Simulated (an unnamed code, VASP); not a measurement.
# B (Boron): VASP beside the unnamed code

Aim: how closely do two programs agree when they are given the same cell, functional and k mesh? The structure shown comes from an earlier run, which isn't shown and may have moved the atoms alone.

Program: the unnamed code. Level of theory: plane waves, with VASP 6.6.1 beside it; LDA. Results are calculated unless marked as measured.

### Step 1. The starting structure

Symmetry: R-3m, No. 166, trigonal system. The conventional cell has a = 4.835 Å, b = 4.835 Å, c = 12.352 Å, α = 90.00°, β = 90.00°, γ = 120.00°. Nearest to B lie 6 B at 1.65 to 1.77 Å. Nearest to B lie 5 B at 1.76 to 1.77 Å.

### Step 2. The unnamed code: elastic constants, LDA

The unnamed code runs on its default PAW (the set named soft_2) files.

Elastic constants are differences of stresses under small strains, so they test the stress and the mesh.

input.yaml

```yaml
crystal:
  lattice:
    - [2.4174237866, 1.3957002739, 4.1174508148]
    - [-2.4174237866, 1.3957002739, 4.1174508148]
    - [0.0, -2.7914005479, 4.1174508148]
  atoms:
    - { symbol: B, position: [0.0105460543, 0.6545210451, 0.0105460543] }
    - { symbol: B, position: [0.0105460543, 0.0105460543, 0.6545210451] }
    - { symbol: B, position: [0.6545210451, 0.0105460543, 0.0105460543] }
    - { symbol: B, position: [0.9894539457, 0.3454789549, 0.9894539457] }
    - { symbol: B, position: [0.3454789549, 0.9894539457, 0.9894539457] }
    - { symbol: B, position: [0.9894539457, 0.9894539457, 0.3454789549] }
    - { symbol: B, position: [0.2216733039, 0.6295355639, 0.2216733039] }
    - { symbol: B, position: [0.2216733039, 0.2216733039, 0.6295355639] }
    - { symbol: B, position: [0.6295355639, 0.2216733039, 0.2216733039] }
    - { symbol: B, position: [0.7783266961, 0.3704644361, 0.7783266961] }
    - { symbol: B, position: [0.3704644361, 0.7783266961, 0.7783266961] }
    - { symbol: B, position: [0.7783266961, 0.7783266961, 0.3704644361] }
kpoints:
  mp_grid: { grid: [6, 6, 6] }
hamiltonian:
  xc: lda
scf:
  occupations: { method: gaussian, width: 0.02 }
output:
  forces: true
  stress: true
  eigenvalues: true
elastic:
  mode: relaxed_ion
  stencil: two_point
```

Launch:

```bash
$ dft run input.yaml --threads 8 --pin off --max-ram 16384MiB --backend cpu --events-out ev --progress --plain --runs-dir out
```

Numbers of over 12 decimals in the logs are rounded to 6 here.

The log of the run:

```text
Engine: dft, aarch64-unknown-linux-gnu
Pseudopotentials: kind: paw
Pseudopotential: B, paw, valence charge 3, recommended cutoff 420 eV (normal), B.paw
Functional definition: SPW92
  exchange = slater_x
  correlation = pw_c
Crystal: 12 atoms, lattice volume = 83.354 Å³
Basis set: ecut = 420 eV, 1621 PW (Γ)
Bands: 30, of which v1, the nominal top of the filled ones, is band 18 counted from 1 (17 counted from 0)
Symmetry: 12 space group operations
Space group: R-3m (ITA 166), of the structure as read, at distance tolerance 4.4e-5 Å
k-points: 32 of 216
Non-local potential: B, projectors of the file, l = 0: 2, l = 1: 2, l = 2: 1
PAW form: soft (Blöchl's): semilocal exchange-correlation on the pseudo side does not see the compensation charge
PAW frozen core: B, regenerated for the run's functional, and the local potential with it (the file was generated under x = pbe(κ = 0.804, μ = 0.219515), c = pbe(β = 0.066725))
PAW one-centre angular grid: B, 110 points (default); XC on 64 Gauss nodes
Initial density: superposition of atomic densities (neutral atoms: chi_scale 0, normalization atom), corrected by the library's trained network
Initial wavefunctions: pseudopotential atomic-orbital guess
Functional: x = slater, c = lda
SCF iter   1: F=—  HF=-1797.302974 eV  |F-HF|=—  |Δ(HF+E_count)|=         —  Δρ=8.17e-3  dr2=4.49e-2  ethr=1.77e-3  ⟨swp⟩=6.5  Hψ=4829  notcnv=0  defer=46
preconditioner: auto → none  [insulator: Δε(μ)=1.458 eV  Ē_g=12.651 eV  σ=0.020 eV  W_gap=1.00  n_scr=14 (ndim 8)  ℏωp=24.4 eV  f_vac=0.000  D(μ)=0.00/eV (n_scr^D=0)  ε∞_Penn≈4.7]
SCF iter   2: F=—  HF=-1797.285118 eV  |F-HF|=—  |Δ(HF+E_count)|=   1.79e-2  Δρ=3.59e-3  dr2=5.85e-3  ethr=1.25e-4  ⟨swp⟩=2.7  Hψ=1846  notcnv=0  defer=196
SCF iter   3: F=—  HF=-1797.283313 eV  |F-HF|=—  |Δ(HF+E_count)|=   1.80e-3  Δρ=9.21e-4  dr2=1.32e-3  ethr=1.62e-5  ⟨swp⟩=2.0  Hψ=1524  notcnv=0  defer=196
SCF iter   4: F=—  HF=-1797.282919 eV  |F-HF|=—  |Δ(HF+E_count)|=   3.94e-4  Δρ=3.76e-4  dr2=6.33e-5  ethr=3.67e-6  ⟨swp⟩=2.0  Hψ=1198  notcnv=0  defer=196
SCF iter   5: F=—  HF=-1797.282906 eV  |F-HF|=—  |Δ(HF+E_count)|=   1.32e-5  Δρ=7.36e-5  dr2=1.88e-6  ethr=1.76e-7  ⟨swp⟩=2.4  Hψ=1265  notcnv=0  defer=196
SCF iter   6: F=—  HF=-1797.282905 eV  |F-HF|=—  |Δ(HF+E_count)|=   4.57e-7  Δρ=8.81e-6  dr2=5.15e-8  ethr=5.21e-9  ⟨swp⟩=2.5  Hψ=1341  notcnv=0  defer=196
SCF iter   7: F=—  HF=-1797.282905 eV  |F-HF|=—  |Δ(HF+E_count)|=   1.05e-8  Δρ=2.35e-6  dr2=3.90e-9  ethr=1.43e-10  ⟨swp⟩=2.0  Hψ=1282  notcnv=0  defer=196
SCF iter   8: F=—  HF=-1797.282905 eV  |F-HF|=—  |Δ(HF+E_count)|=  9.49e-10  Δρ=5.57e-7  dr2=1.25e-10  ethr=1.08e-11  ⟨swp⟩=2.0  Hψ=1280  notcnv=0  defer=196
SCF iter   9: F=—  HF=-1797.282905 eV  |F-HF|=—  |Δ(HF+E_count)|=  8.19e-12  Δρ=8.52e-8  dr2=3.28e-12  ethr=3.47e-13 (applied; sched 1.00e-12)  ⟨swp⟩=2.4  Hψ=1350  notcnv=0  defer=196
SCF iter  10: F=-1797.282905 eV  HF=-1797.282905 eV  |F-HF|=6.82e-13  |Δ(HF+E_count)|=  9.09e-13  Δρ=6.25e-9  dr2=1.47e-14  ethr=1.00e-12  ⟨swp⟩=9.8  Hψ=5448  notcnv=0
SCF 1 converged in 10 iterations: F = -1797.282905 eV  dr2 = 1.47e-14
  greatest PAW one-centre occupation: 0.552 electrons in one spin orbital (limit 2), on the B atom at site 5 (counted from 0), in its partial waves of l = 0
relax step   1: F+E_penalty+E_count = -1797.28290534 eV  Δ(F+E_penalty+E_count) = +0.000e0 eV  max|allowed force component| = 7.264e-2 eV/Å  Δτ_max = 0.0000 Å  (10 SCF iters, accepted)
[...]
relax step   4: F+E_penalty+E_count = -1797.28315291 eV  Δ(F+E_penalty+E_count) = -2.717e-9 eV  max|allowed force component| = 7.009e-5 eV/Å  Δτ_max = 0.0000 Å  (6 SCF iters, accepted)
[...]
relax step   5: F+E_penalty+E_count = -1797.28315291 eV  Δ(F+E_penalty+E_count) = -3.474e-10 eV  max|allowed force component| = 1.681e-6 eV/Å  Δτ_max = 0.0000 Å  (5 SCF iters, accepted)
iter 1 solved again at ethr=1.00e-12 eV; its pass at ethr=3.10e-3 eV (dr2=2.48e-14 eV) is discarded
SCF iter   1: F=—  HF=-1797.283153 eV  |F-HF|=—  |Δ(HF+E_count)|=         —  Δρ=7.92e-9  dr2=1.99e-14  ethr=1.00e-12  ⟨swp⟩=2.4  Hψ=8666  notcnv=0
SCF iter   2: F=-1797.283153 eV  HF=-1797.283153 eV  |F-HF|=9.09e-13  |Δ(HF+E_count)|=  1.36e-12  Δρ=3.81e-9  dr2=3.61e-15  ethr=1.00e-12  ⟨swp⟩=4.2  Hψ=5972  notcnv=0
SCF 41 converged in 2 iterations: F = -1797.283153 eV  dr2 = 3.61e-15
SCF converged after 9 iterations
Free energy (F): -1797.283411 eV
Harris-Foulkes:  -1797.283411 eV  (|F-HF|=0.00e0)
Internal energy: -1797.283411 eV  (E = F + TS)
E sigma→0 (E₀):  -1797.283411 eV
Fermi energy:    10.057298 eV
--- Per-component energies (eV) ---
  E_band       = 100.411171
  E_kinetic    = 612.671391
  E_local      = -371.268785  (includes V_loc(G=0)·N_el)
  E_nonlocal   = 143.552787
  E_hartree    = 110.008342
  E_xc         = -391.083697
  E_vxc        = -466.079512  (∫ρ·V_xc dr)
  E_paw        = -872.016606  (= ΣΔE_a)
  E_vpaw       = -38.481348  (= ΣTr[D̂ρ^β])
  E_aug_tail   = -0.000041  (compensation charges beyond the density's cutoff)
  E_ewald      = -1029.696813
  E_core_change = 0.550011  (= ΣΔE_core)
  E_smearing   = -0.000000  (= −TS)
  E_closure    = 0.000000  (closes the sum)
  Σ components = -1797.283411   (vs F -1797.283411, Δ=0.00e0)
--- Forces (eV/Å), atoms counted from 1 ---
  atom   1  B     -0.00000139     0.00000080    -0.00000128
  atom   2  B      0.00000000    -0.00000161    -0.00000128
  atom   3  B      0.00000139     0.00000080    -0.00000128
  atom   4  B      0.00000139    -0.00000080     0.00000128
  atom   5  B     -0.00000139    -0.00000080     0.00000128
  atom   6  B      0.00000000     0.00000161     0.00000128
  atom   7  B      0.00000191    -0.00000111     0.00000092
  atom   8  B      0.00000000     0.00000221     0.00000092
  atom   9  B     -0.00000191    -0.00000111     0.00000092
  atom  10  B     -0.00000191     0.00000111    -0.00000092
  atom  11  B      0.00000191     0.00000111    -0.00000092
  atom  12  B      0.00000000    -0.00000221    -0.00000092
  max |Σ_I F_I| component: 1.39e-17 eV/Å
--- Stress (GPa, compression-positive) ---
        0.937867       0.000000       0.000000
        0.000000       0.937867      -0.000000
        0.000000      -0.000000       2.273856
  P = ⅓ Tr σ = 1.3832 GPa (13.832 kbar)
--- Band table (eV; the first three rows and the last of 32) ---
  k-point 0: bands = [... 14 lower, 7.8960, 8.5930, 8.5930, 9.0050, 10.7373, 14.0433, 14.0433, 14.1606, ... 8 higher]
  k-point 1: bands = [... 14 lower, 7.6472, 8.0363, 8.1569, 8.7337, 11.0152, 12.9371, 13.4564, 14.7764, ... 8 higher]
  k-point 2: bands = [... 14 lower, 6.8646, 6.9442, 7.2794, 8.8213, 11.4567, 13.0521, 13.3147, 13.8714, ... 8 higher]
  k-point 31: bands = [... 14 lower, 6.2875, 7.4275, 7.4275, 9.3773, 11.9992, 12.2268, 12.2268, 14.4887, ... 8 higher]
--- Elastic constants: 3 strain directions × 2 members + reference (group order 12) ---
  dense FFT box of the reference and of every strained cell: 36×36×36
  strains applied: 11, 33, 23; error gains: componentwise 1.00 (the most a stress slope's error grows in a printed constant), spectral 1.41 (1 for all six strains in a standard setting)
  reference relaxed by the batch: 7 steps; max|allowed force component| 7.26e-2 eV/Å at the deck's positions, 2.32e-6 at the last accepted step, 2.21e-6 by the solve of record
  largest displacement 1.6e-3 Å; the constants are those of the deck's cell at these positions:
  atoms:
    - { symbol: B, position: [0.010451, 0.654320, 0.010451] }
    - { symbol: B, position: [0.010451, 0.010451, 0.654320] }
    - { symbol: B, position: [0.654320, 0.010451, 0.010451] }
    - { symbol: B, position: [0.989549, 0.345680, 0.989549] }
    - { symbol: B, position: [0.345680, 0.989549, 0.989549] }
    - { symbol: B, position: [0.989549, 0.989549, 0.345680] }
    - { symbol: B, position: [0.221681, 0.629812, 0.221681] }
    - { symbol: B, position: [0.221681, 0.221681, 0.629812] }
    - { symbol: B, position: [0.629812, 0.221681, 0.221681] }
    - { symbol: B, position: [0.778319, 0.370188, 0.778319] }
    - { symbol: B, position: [0.370188, 0.778319, 0.778319] }
    - { symbol: B, position: [0.778319, 0.778319, 0.370188] }
  C = ∂σ_k/∂η_j (tension-positive GPa; Voigt order 11 22 33 23 13 12):
       496.363    119.780     51.956     26.747      0.000      0.000
       119.780    496.363     51.956    -26.747      0.000      0.000
        53.373     53.373    642.145     -0.000      0.000      0.000
        26.715    -26.715     -0.000    214.725      0.000      0.000
         0.000     -0.000      0.000      0.000    214.725     26.715
         0.000     -0.000      0.000      0.000     26.747    188.291
  reference stress σ⁰ (GPa):     -0.938     -0.938     -2.274      0.000     -0.000     -0.000
  C* (energy form; C + prestress term) asymmetry max|C*_kj − C*_jk| = 8.022e-2 GPa — a small one proves nothing (zero by symmetry where the batch's group is 432, −43m or m−3m); a large one is finite-difference/SCF noise where every solve meets its electron count
  moduli (Voigt/Reuss/Hill, GPa): K = 231.68/230.86/231.27   G = 217.53/209.57/213.55   E = 489.88   ν = 0.147
  mechanically stable: yes (min eigenvalue of sym C = 171.69 GPa)
  strain η (Voigt 11):  stress-route row diagonal C_11 = 496.36 GPa, energy-path curvature d²(F+E_count+ΔE)/dδ²/Ω₀ = 496.39 GPa
         δ    σ_11 (GPa)             F (eV)   n_scf  n_hpsi   n_pw
    -2.000e-3      -1.9409       -1797.2818926       2   15588   1635   relax 5 steps, max|allowed force component| 1.78e-5 eV/Å
     2.000e-3       0.0445       -1797.2838762       2   15598   1643   relax 4 steps, max|allowed force component| 4.47e-5 eV/Å
  strain η (Voigt 33):  stress-route row diagonal C_33 = 642.14 GPa, energy-path curvature d²(F+E_count+ΔE)/dδ²/Ω₀ = 641.83 GPa
         δ    σ_33 (GPa)             F (eV)   n_scf  n_hpsi   n_pw
    -2.000e-3      -3.5640       -1797.2803744       2    7202   1637   relax 4 steps, max|allowed force component| 2.90e-5 eV/Å
     2.000e-3      -0.9954       -1797.2850891       2    7157   1643   relax 3 steps, max|allowed force component| 2.57e-5 eV/Å
  strain η (Voigt 23):  stress-route row diagonal C_44 = 214.73 GPa, energy-path curvature d²(F+E_count+ΔE)/dδ²/Ω₀ = 215.23 GPa
         δ    σ_23 (GPa)             F (eV)   n_scf  n_hpsi   n_pw
    -2.000e-3      -0.4291       -1797.2831504       2   15555   1641   relax 6 steps, max|allowed force component| 5.20e-6 eV/Å
     2.000e-3       0.4298       -1797.2831529       2   15604   1640   relax 5 steps, max|allowed force component| 1.68e-6 eV/Å
```

Run time: 34 s. Hardware: 8 threads of Arm Neoverse V2, shared host; peak memory 0.55 GiB.

Reading the cycles: dr2 is the Hartree energy of the density residual (eV), the measure of convergence; HF is the Harris–Foulkes estimate of the energy, which meets the free energy F at convergence.

(Part 1 of 2 ends here.)

[Lines on the potential files, build, host, timing and source positions are cut from VASP's logs without a mark.]

[Logs are printed without paths, hosts, clocks, repeated set-up lines and the standing remarks that a program may print on its own settings, such as how far it seeks lower states.]

[Hosts, paths, dates, database ids (printed as entryN), source tags and the programs' standing remarks are cut or masked in the printed files.]

[VASP runs that did not converge can be left out without a line of their own.]
